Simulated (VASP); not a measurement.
# NdSnAu (P6_3mc) in VASP: a series of runs, part 2 of 2

VASP 6.6.1. The steps go on from the part before.

### 3 Band structure, PBEsol+D3+U, collinear spin, antiferromagnetic start (volume scaled by 0.92)

Contents of POSCAR:

```
NdSnAu
1.0
    4.6142168813      0.0000000000      0.0000000000
   -2.3071084407      3.9960290378      0.0000000000
    0.0000000000      0.0000000000      7.4962211517
Au Nd Sn
2 2 2
Direct
    0.6666666667      0.3333333333      0.5612436700
    0.3333333333      0.6666666667      0.0612436700
    0.0000000000      0.0000000000      0.7439870600
    0.0000000000      0.0000000000      0.2439870600
    0.3333333333      0.6666666667      0.4687702700
    0.6666666667      0.3333333333      0.9687702700
```

Contents of INCAR.step1:

```
SYSTEM = NdSnAu
PREC = Accurate
ENCUT = 520
EDIFF = 1E-6
ISMEAR = 0
SIGMA = 0.01
LREAL = .False.
LASPH = .True.
NELM = 150
ALGO = Normal
ISIF = 2
LWAVE = .False.
LCHARG = .True.
ISPIN = 2
MAGMOM = 0 0 3 -3 0 0
LORBIT = 11
LMAXMIX = 6
LDAU = .True.
LDAUTYPE = 2
LDAUL = 2 3 -1
LDAUU = 5 4 0
LDAUJ = 0 0 0
LDAUPRINT = 1
GGA = PS
IVDW = 11
```

Contents of KPOINTS.step1:

```
Automatic mesh
0
Gamma
  7 7 4
  0 0 0
```

Contents of INCAR.step2:

```
SYSTEM = NdSnAu
PREC = Accurate
ENCUT = 520
EDIFF = 1E-6
ISMEAR = 0
SIGMA = 0.05
LREAL = .False.
LASPH = .True.
NELM = 150
ALGO = Normal
ISIF = 2
LWAVE = .False.
LCHARG = .False.
ISPIN = 2
MAGMOM = 0 0 3 -3 0 0
LORBIT = 11
LMAXMIX = 6
LDAU = .True.
LDAUTYPE = 2
LDAUL = 2 3 -1
LDAUU = 5 4 0
LDAUJ = 0 0 0
LDAUPRINT = 1
GGA = PS
IVDW = 11
ICHARG = 11
```

Contents of KPOINTS.step2:

```
path GMKGALHA,LM,KH
10
line-mode
reciprocal
 0.0000000000  0.0000000000  0.0000000000  G
 0.5000000000  0.0000000000  0.0000000000  M

 0.5000000000  0.0000000000  0.0000000000  M
 0.3333333333  0.3333333333  0.0000000000  K

 0.3333333333  0.3333333333  0.0000000000  K
 0.0000000000  0.0000000000  0.0000000000  G

 0.0000000000  0.0000000000  0.0000000000  G
 0.0000000000  0.0000000000  0.5000000000  A

 0.0000000000  0.0000000000  0.5000000000  A
 0.5000000000  0.0000000000  0.5000000000  L

 0.5000000000  0.0000000000  0.5000000000  L
 0.3333333333  0.3333333333  0.5000000000  H

 0.3333333333  0.3333333333  0.5000000000  H
 0.0000000000  0.0000000000  0.5000000000  A

 0.5000000000  0.0000000000  0.5000000000  L
 0.5000000000  0.0000000000  0.0000000000  M

 0.3333333333  0.3333333333  0.0000000000  K
 0.3333333333  0.3333333333  0.5000000000  H
```

Potentials or basis: VASP PAW PBE potentials, release 64 (Au, Nd, Sn_d).

The run is started by

```
$ cat potpaw_PBE.64/Au/POTCAR potpaw_PBE.64/Nd/POTCAR potpaw_PBE.64/Sn_d/POTCAR > POTCAR
$ cp INCAR.step1 INCAR
$ cp KPOINTS.step1 KPOINTS
$ mpirun -np 1 vasp_std > vasp.out
$ cp INCAR.step2 INCAR
$ cp KPOINTS.step2 KPOINTS
$ mpirun -np 1 vasp_std > vasp.out
```

OUTCAR:

```text
SYSTEM = NdSnAu
   PREC = Accurate
   ENCUT = 520
   EDIFF = 1E-6
   ISMEAR = 0
   LREAL = .False.
   LASPH = .True.
   NELM = 150
   ISIF = 2
   ISPIN = 2
   LORBIT = 11
   GGA = PS
   IVDW = 11
   ICHARG = 11
 IVDW          = 11

 ion  position               nearest neighbor table
   1  0.667  0.333  0.561-   5 2.75   5 2.75   5 2.75   3 3.00   3 3.00   3 3.00   6 3.05   4 3.57
                             4 3.57   4 3.57
   2  0.333  0.667  0.061-   6 2.75   6 2.75   6 2.75   4 3.00   4 3.00   4 3.00   5 3.05   3 3.57
                             3 3.57   3 3.57
   3  0.000  0.000  0.744-   1 3.00   1 3.00   1 3.00   6 3.15   6 3.15   6 3.15   5 3.37   5 3.37
                             5 3.37   2 3.57   2 3.57   2 3.57
   4  0.000  0.000  0.244-   2 3.00   2 3.00   2 3.00   5 3.15   5 3.15   5 3.15   6 3.37   6 3.37
                             6 3.37   1 3.57   1 3.57   1 3.57
   5  0.333  0.667  0.469-   1 2.75   1 2.75   1 2.75   2 3.05   4 3.15   4 3.15   4 3.15   3 3.37
                             3 3.37   3 3.37
   6  0.667  0.333  0.969-   2 2.75   2 2.75   2 2.75   1 3.05   3 3.15   3 3.15   3 3.15   4 3.37
                             4 3.37   4 3.37

  LATTYP: Found a hexagonal cell.
 ALAT       =     4.6142168813
 C/A-ratio  =     1.6245922861

  Lattice vectors:

 A1 = (   4.6142168813,   0.0000000000,   0.0000000000)
 A2 = (  -2.3071084407,   3.9960290378,   0.0000000000)
 A3 = (   0.0000000000,   0.0000000000,   7.4962211517)

Analysis of symmetry for initial positions (statically):
=====================================================================
 Subroutine PRICEL returns:
 Original cell was already a primitive cell.

 Routine SETGRP: Setting up the symmetry group for a
 hexagonal supercell.

 Subroutine GETGRP returns: Found 12 space group operations
 (whereof  6 operations were pure point group operations)
 out of a pool of 24 trial point group operations.

The static configuration has the point symmetry C_3v.
 The point group associated with its full space group is C_6v.

Analysis of symmetry for dynamics (positions and initial velocities):
=====================================================================
 Subroutine PRICEL returns:
 Original cell was already a primitive cell.

 Routine SETGRP: Setting up the symmetry group for a
[... 302 lines left out ...]
  o =  0.0046  v =  0.9951 -0.0000  0.0000 -0.0989  0.0000 -0.0000 -0.0000  0.0000  0.0000  0.0000  0.0000  0.0000  0.0000  0.0000      0.0000  0.0000  0.0000  0.0000  0.0000  0.0000  0.0000  0.0000  0.0000  0.0000  0.0000  0.0000  0.0000  0.0000
  o =  0.0049  v =  0.0000  0.7755  0.2010  0.0000  0.3013  0.5171 -0.0000  0.0000  0.0000  0.0000  0.0000  0.0000  0.0000  0.0000      0.0000  0.0000  0.0000  0.0000  0.0000  0.0000  0.0000  0.0000  0.0000  0.0000  0.0000  0.0000  0.0000  0.0000
  o =  0.0049  v = -0.0000 -0.5171  0.3013 -0.0000 -0.2010  0.7755 -0.0000  0.0000  0.0000  0.0000  0.0000  0.0000  0.0000  0.0000      0.0000  0.0000  0.0000  0.0000  0.0000  0.0000  0.0000  0.0000  0.0000  0.0000  0.0000  0.0000  0.0000  0.0000
  o =  0.0074  v =  0.0000  0.0000  0.0000  0.0000  0.0000  0.0000  0.0000  0.0000 -0.0273 -0.5379  0.0000 -0.8424 -0.0174 -0.0000      0.0000  0.0000  0.0000  0.0000  0.0000  0.0000  0.0000  0.0000  0.0000  0.0000  0.0000  0.0000  0.0000  0.0000
  o =  0.0074  v =  0.0000  0.0000  0.0000  0.0000  0.0000  0.0000  0.0000  0.0000 -0.0174  0.8424  0.0000 -0.5379  0.0273  0.0000      0.0000  0.0000  0.0000  0.0000  0.0000  0.0000  0.0000  0.0000  0.0000  0.0000  0.0000  0.0000  0.0000  0.0000
  o =  0.0118  v =  0.0000  0.0000  0.0000  0.0000  0.0000  0.0000  0.0000  0.0000  0.0000 -0.0000 -0.0000  0.0000 -0.0000  1.0000      0.0000  0.0000  0.0000  0.0000  0.0000  0.0000  0.0000  0.0000  0.0000  0.0000  0.0000  0.0000  0.0000  0.0000
  o =  0.1848  v =  0.0000  0.0000  0.0000  0.0000  0.0000  0.0000  0.0000  0.9997  0.0000  0.0000 -0.0245  0.0000  0.0000 -0.0000      0.0000  0.0000  0.0000  0.0000  0.0000  0.0000  0.0000  0.0000  0.0000  0.0000  0.0000  0.0000  0.0000  0.0000
  o =  0.9682  v =  0.0000  0.0000  0.0000  0.0000  0.0000  0.0000  0.0000  0.0245 -0.0000  0.0000  0.9997  0.0000 -0.0000 -0.0000      0.0000  0.0000  0.0000  0.0000  0.0000  0.0000  0.0000  0.0000  0.0000  0.0000  0.0000  0.0000  0.0000  0.0000
  o =  0.9696  v =  0.0000  0.0000  0.0000  0.0000  0.0000  0.0000  0.0000  0.0000  0.8521 -0.0169  0.0000 -0.0276  0.5224  0.0000      0.0000  0.0000  0.0000  0.0000  0.0000  0.0000  0.0000  0.0000  0.0000  0.0000  0.0000  0.0000  0.0000  0.0000
  o =  0.9696  v =  0.0000  0.0000  0.0000  0.0000  0.0000  0.0000  0.0000 -0.0000 -0.5224 -0.0276 -0.0000  0.0169  0.8521  0.0000      0.0000  0.0000  0.0000  0.0000  0.0000  0.0000  0.0000  0.0000  0.0000  0.0000  0.0000  0.0000  0.0000  0.0000

 number of electron      77.9999974 magnetization       0.0000000

 Free energy of the ion-electron system (eV)
  ---------------------------------------------------
  ext. energy  EPLUGINS =         0.00000000
  ---------------------------------------------------
  free energy    TOTEN  =       -26.92172578 eV

  energy without entropy =      -26.90509528  energy(sigma->0) =      -26.91341053

 E-fermi :   7.8311     XC(G=0): -11.4008

 val. band max:        7.8273187465   @ k =   0.0000   0.0000   0.1111
 cond. band min:       7.8323146925   @ k =   0.2778   0.0000   0.5000
 fundamental gap:      0.0049959460
 Fermi energy:         7.8310894286

 spin component 1

 k-point     1 :       0.0000    0.0000    0.0000
  band No.  band energies     occupation
      1     -29.7927      1.00000
      2     -28.3394      1.00000
      3     -13.0440      1.00000
      4     -13.0440      1.00000
      5     -13.0333      1.00000
      6     -13.0333      1.00000
[... 2345 lines left out ...]
     45       9.7269      0.00000
     46      10.1746      0.00000

 [... further k-points ...]

------------------------ aborting loop because EDIFF is reached ----------------------------------------

 Edisp (eV)   -2.13203

 E8    (eV) :    -1.3866

  FORCE on cell =-STRESS in cart. coord.  units (eV):
  Direction    XX          YY          ZZ          XY          YZ          ZX
  --------------------------------------------------------------------------------------
  -------------------------------------------------------------------------------------
  Total      24.36472    24.36472    24.59939    -0.00000     0.00000     0.00000
  in kB     282.42494   282.42494   285.14513    -0.00000     0.00000     0.00000
  external pressure =      283.33 kB  Pullay stress =        0.00 kB

 VOLUME and BASIS-vectors are now :
 -----------------------------------------------------------------------------
  energy-cutoff  :      520.00
  volume of cell :      138.22
      direct lattice vectors                 reciprocal lattice vectors
     4.614216881  0.000000000  0.000000000     0.216721499  0.125124216  0.000000000
    -2.307108441  3.996029038  0.000000000     0.000000000  0.250248432  0.000000000
     0.000000000  0.000000000  7.496221152     0.000000000  0.000000000  0.133400547

 POSITION                                       TOTAL-FORCE (eV/Angst)
 -----------------------------------------------------------------------------------
      2.30711      1.33201      4.20721         0.000000      0.000000     -0.069834
     -0.00000      2.66402      0.45910         0.000000     -0.000000     -0.069834
      0.00000      0.00000      5.57709        -0.000000      0.000000      0.191327
      0.00000      0.00000      1.82898        -0.000000     -0.000000      0.191327
     -0.00000      2.66402      3.51401         0.000000     -0.000000     -0.121493
      2.30711      1.33201      7.26212        -0.000000     -0.000000     -0.121493
 -----------------------------------------------------------------------------------
    total drift:                               -0.000000      0.000000      0.031738

  FREE ENERGIE OF THE ION-ELECTRON SYSTEM (eV)
  ---------------------------------------------------
  free  energy   TOTEN  =       -29.0537548102 eV

  energy  without entropy=      -29.0371243073  energy(sigma->0) =      -29.04543956

 total charge

# of ion       s       p       d       f       tot
--------------------------------------------------
    1        0.633   0.440   8.878   0.000   9.952
    2        0.633   0.440   8.878   0.000   9.952
    3        1.980   5.386   0.579   3.296  11.241
    4        1.980   5.386   0.579   3.296  11.241
    5        1.121   1.295   9.984   0.000  12.400
    6        1.121   1.295   9.984   0.000  12.400
--------------------------------------------------
tot          7.470  14.242  38.881   6.592  67.185

 magnetization (x)

# of ion       s       p       d       f       tot
--------------------------------------------------
    1        0.003   0.006  -0.003   0.000   0.006
    2       -0.003  -0.006   0.003   0.000  -0.006
    3       -0.009  -0.114   0.059   3.246   3.182
    4        0.009   0.114  -0.059  -3.246  -3.182
    5        0.001   0.002  -0.000   0.000   0.002
    6       -0.001  -0.002   0.000   0.000  -0.002
--------------------------------------------------
tot          0.000   0.000   0.000  -0.000  -0.000
```

Wall time 44 min (1 thread of Intel Xeon Platinum 8488C (Sapphire Rapids), shared host); peak memory 0.94 GiB.

Results:

```
Band gap along the path    : none (metal or under the smearing width)
Net moment                 : 0.00 μB per cell
Dispersion energy per atom : -0.355 eV
```

Caveat: the log is that of the step along the path at fixed density, whose energy, stress, charges and moments have no meaning; the magnetic or orbital state may not be the lowest; the PAW data sets were made with another functional, which shifts forces and pressure a little; spin-orbit coupling is left out, which moves the levels of the heavy elements; pairwise dispersion overbinds metals, which lowers pressure and volume. The state reached can hang on the start; a lower one may exist.
